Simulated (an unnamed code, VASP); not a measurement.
# Cross-check of AlRu between VASP and the unnamed code, part 2 of 2

Wanted: the spread between two codes on one cell, functional and k mesh. The cell is taken from a series of runs on this material, whose earlier steps may have relaxed, scaled, displaced or heated it; both programs get it as it stands.

VASP 6.6.1 and the unnamed code.

So far: Set-up; the unnamed code: zone-centre phonons, PBEsol; VASP: zone-centre phonons, PBEsol.

### 3. VASP: zone-centre phonons, PBEsol (continued)

Level of this step: PBEsol; plane waves and PAW (Al, Ru_pv) (VASP).

Numbers of over 12 decimals in the logs are rounded to 6 here.

Parts of OUTCAR (step 3):

```text
ion  position               nearest neighbor table
   1  0.000  0.000  0.000-   2 2.56   2 2.56   2 2.60   2 2.60   2 2.60   2 2.60   2 2.60   2 2.60

  LATTYP: Found a trigonal (rhomboedric) cell.
 ALAT       =     2.9898712938
 COS(alpha) =    -0.0106609744

 Subroutine GETGRP returns: Found 12 space group operations
 (whereof 12 operations were pure point group operations)

The static configuration has the point symmetry D_3d.

 Found    417 irreducible k-points:

   k-points           NKPTS =    417   k-points in BZ     NKDIM =    417   number of bands    NBANDS=     14

   dimension x,y,z NGX =    24 NGY =   24 NGZ =   24
   dimension x,y,z NGXF=    48 NGYF=   48 NGZF=   48

   ENCUT  =  500.0 eV  36.75 Ry    6.06 a.u.   5.45  5.45  5.45*2*pi/ulx,y,z

   NELECT =      17.0000    total number of electrons

 k-points in reciprocal lattice and weights: Automatic mesh
   0.00000000  0.00000000  0.00000000       0.000
   0.06250000  0.00000000  0.00000000       0.001
   0.12500000  0.00000000  0.00000000       0.001
   0.18750000 -0.00000000  0.00000000       0.001
   0.25000000  0.00000000  0.00000000       0.001
   0.31250000  0.00000000  0.00000000       0.001
   0.37500000 -0.00000000  0.00000000       0.001
   0.43750000  0.00000000  0.00000000       0.001
   0.50000000  0.00000000  0.00000000       0.001
[...]
-0.43750000  0.50000000  0.43750000       0.001
   0.50000000  0.50000000  0.50000000       0.000

 average (electrostatic) potential at core
       1 -68.2673       2 -68.0022

  Total       -0.4646411     -0.4646411     -0.4646411      0.2407615      0.2407615      0.2407615
  in kB      -27.8577060    -27.8577060    -27.8577060     14.4349309     14.4349309     14.4349309
  external PRESSURE =     -27.8577060 kB  Pullay stress =       0.0000000 kB

  energy-cutoff  :      500.00
  volume of cell :       26.72
      direct lattice vectors                 reciprocal lattice vectors
     2.989785877 -0.015980635 -0.015980635     0.334491329  0.001797490  0.001797490
    -0.015980635  2.989785877 -0.015980635     0.001797490  0.334491329  0.001797490
    -0.015980635 -0.015980635  2.989785877     0.001797490  0.001797490  0.334491329

 POSITION                                       TOTAL-FORCE (eV/Angst)
 -----------------------------------------------------------------------------------
      0.00000      0.00000      0.00000         0.000000      0.000000      0.000000
      1.47891      1.47891      1.47891        -0.000000     -0.000000      0.000000
 -----------------------------------------------------------------------------------
    total drift:                                0.000000     -0.000000     -0.000000

 Eigenvectors and eigenvalues of the dynamical matrix
 ----------------------------------------------------

   1 f  =    9.881456 THz    62.087018 2PiTHz  329.609885 cm-1    40.866399 meV
             X         Y         Z           dx          dy          dz
      0.000000  0.000000  0.000000    -0.512953   -0.512953   -0.512953
      1.478912  1.478912  1.478912     0.264977    0.264977    0.264977

   2 f  =    9.197256 THz    57.788064 2PiTHz  306.787441 cm-1    38.036778 meV
             X         Y         Z           dx          dy          dz
      0.000000  0.000000  0.000000    -0.643709    0.611610    0.032100
      1.478912  1.478912  1.478912     0.332425   -0.315848   -0.016577

   3 f  =    9.197256 THz    57.788064 2PiTHz  306.787441 cm-1    38.036778 meV
             X         Y         Z           dx          dy          dz
      0.000000  0.000000  0.000000    -0.334580   -0.390179    0.724759
      1.478912  1.478912  1.478912     0.172784    0.201496   -0.374281

   4 f/i=    0.000800 THz     0.005029 2PiTHz    0.026698 cm-1     0.003310 meV
             X         Y         Z           dx          dy          dz
      0.000000  0.000000  0.000000     0.264977    0.264977    0.264977
      1.478912  1.478912  1.478912     0.512953    0.512953    0.512953

   5 f/i=    0.001847 THz     0.011607 2PiTHz    0.061619 cm-1     0.007640 meV
             X         Y         Z           dx          dy          dz
      0.000000  0.000000  0.000000     0.015763    0.316286   -0.332049
      1.478912  1.478912  1.478912     0.030523    0.612457   -0.642980

   6 f/i=    0.001847 THz     0.011607 2PiTHz    0.061619 cm-1     0.007640 meV
             X         Y         Z           dx          dy          dz
      0.000000  0.000000  0.000000    -0.374316    0.200809    0.173507
      1.478912  1.478912  1.478912    -0.724827    0.388847    0.335980

 ELASTIC MODULI CONTR FROM IONIC RELAXATION (kBar)
 Direction    XX          YY          ZZ          XY          YZ          ZX
 --------------------------------------------------------------------------------
 XX           0.0000      0.0000      0.0000      0.0000      0.0000      0.0000
 YY           0.0000      0.0000      0.0000      0.0000      0.0000      0.0000
 ZZ           0.0000      0.0000      0.0000      0.0000      0.0000      0.0000
 XY           0.0000      0.0000      0.0000      0.0000      0.0000      0.0000
 YZ           0.0000      0.0000      0.0000      0.0000      0.0000      0.0000
 ZX           0.0000      0.0000      0.0000      0.0000      0.0000      0.0000
 --------------------------------------------------------------------------------
```

### 4. Side by side

Known differences besides the potentials themselves: the data sets hold 19 valence electrons in the unnamed code (on its PAW soft_1 files) and 17 in VASP; the cutoff is 420 eV in the unnamed code and 500 eV in VASP; the unnamed code makes its cores anew for this functional, VASP keeps those of its PBE data sets. Total energies have different zeros and are not compared.

The two programs side by side:

```
                  quantity  unnamed  VASP  difference
optical mode 1 to 2 (cm⁻¹)   305.3  306.8     -0.49 %
     optical mode 3 (cm⁻¹)   327.9  329.6     -0.52 %
```

Modes are paired by rising frequency, not by their patterns, so a pair may set unlike modes beside each other; they are those without the splitting of longitudinal modes.

### 5. Outcome

| Quantity | Value |
| --- | --- |
| r.m.s. difference of the optical zone-centre modes, each program's sorted by frequency (zone-centre phonons, PBEsol) | 1.6 cm⁻¹ |
| difference in optical mode 3 (zone-centre phonons, PBEsol) | -0.5 % |

**Reading.** The r.m.s. difference of the optical zone-centre modes, each program's sorted by frequency is 1.6 cm⁻¹ (zone-centre phonons, PBEsol). The data sets hold unlike numbers of valence electrons (19 in the unnamed code and 17 in VASP), so part of the differences may come from the potentials. Among the rows given in per cent, the largest difference of the zone-centre phonons, PBEsol pair is in optical mode 3, -0.5 %. How closely two codes agree says nothing of how well the functional describes the real material.

Wall times of the underlying runs (DFPT phonons, PBEsol, AlRu, 2 atoms, k-mesh 16×16×16), on shared hosts:

| program | cutoff | hardware | wall time |
| --- | --- | --- | --- |
| VASP | 500 eV | 2 MPI ranks of Intel Xeon 6975P-C (Granite Rapids) | not given |
| unnamed code | 420 eV | 4 threads of Arm Neoverse V1 | 24 s |

[Lines on the potential files, build, host, timing and source positions are cut from VASP's logs without a mark.]

[Logs are printed without paths, hosts, clocks, repeated set-up lines and the standing remarks that a program may print on its own settings, such as how far it seeks lower states.]

[Hosts, paths, dates, database ids (printed as entryN), source tags and the programs' standing remarks are cut or masked in the printed files.]

[VASP runs that did not converge can be left out without a line of their own.]
